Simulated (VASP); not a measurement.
Input of a VASP 6.6.1 run:

Contents of INCAR:

```
SYSTEM = YS
PREC     = Accurate       ! precision mode
ENCUT    = 500            ! plane-wave cutoff, eV
EDIFF    = 1E-6           ! SCF threshold, eV
ISMEAR   = 0              ! smearing method
SIGMA    = 0.02           ! smearing width, eV
LREAL    = .False.        ! projectors in reciprocal space
LASPH    = .True.         ! aspherical terms in the spheres
NELM     = 60             ! most SCF steps
ALGO     = Normal         ! electronic algorithm
ISIF     = 2              ! what is computed and relaxed
LWAVE    = .False.        ! write WAVECAR
LCHARG   = .False.        ! write CHGCAR
GGA      = PE             ! functional
```

Contents of KPOINTS:

```
regular mesh
0
Gamma
  4 4 4
  0 0 0
```

File POSCAR:

```
YS
1.0
    0.0000000000      2.7436500000      2.7436500000
    2.7436500000      0.0000000000      2.7436500000
    2.7436500000      2.7436500000      0.0000000000
Y S
1 1
Direct
    0.5000000000      0.5000000000      0.5000000000
    0.0000000000      0.0000000000      0.0000000000
```

Potentials or basis: VASP PAW PBE potentials, release 64 (Y_sv_GW, S_GW).

Run with:

```sh
$ cat potpaw_PBE.64/Y_sv_GW/POTCAR potpaw_PBE.64/S_GW/POTCAR > POTCAR
$ mpirun -np 1 vasp_std > vasp.out
```

(1) Estimate the band gap on the k mesh.

(2) Predict the pressure.

Results:

(1) none (metal or under the smearing width).

(2) 2.0 GPa.

Caveat: the k mesh is coarse (spacing up to 0.50 Å⁻¹), so the values aren't converged.

Cost: the PBE single point behind this (2 atoms in its input) took 4.6 s of wall time on one MPI rank of Intel Xeon 6975P-C (Granite Rapids). The host was shared with other jobs.
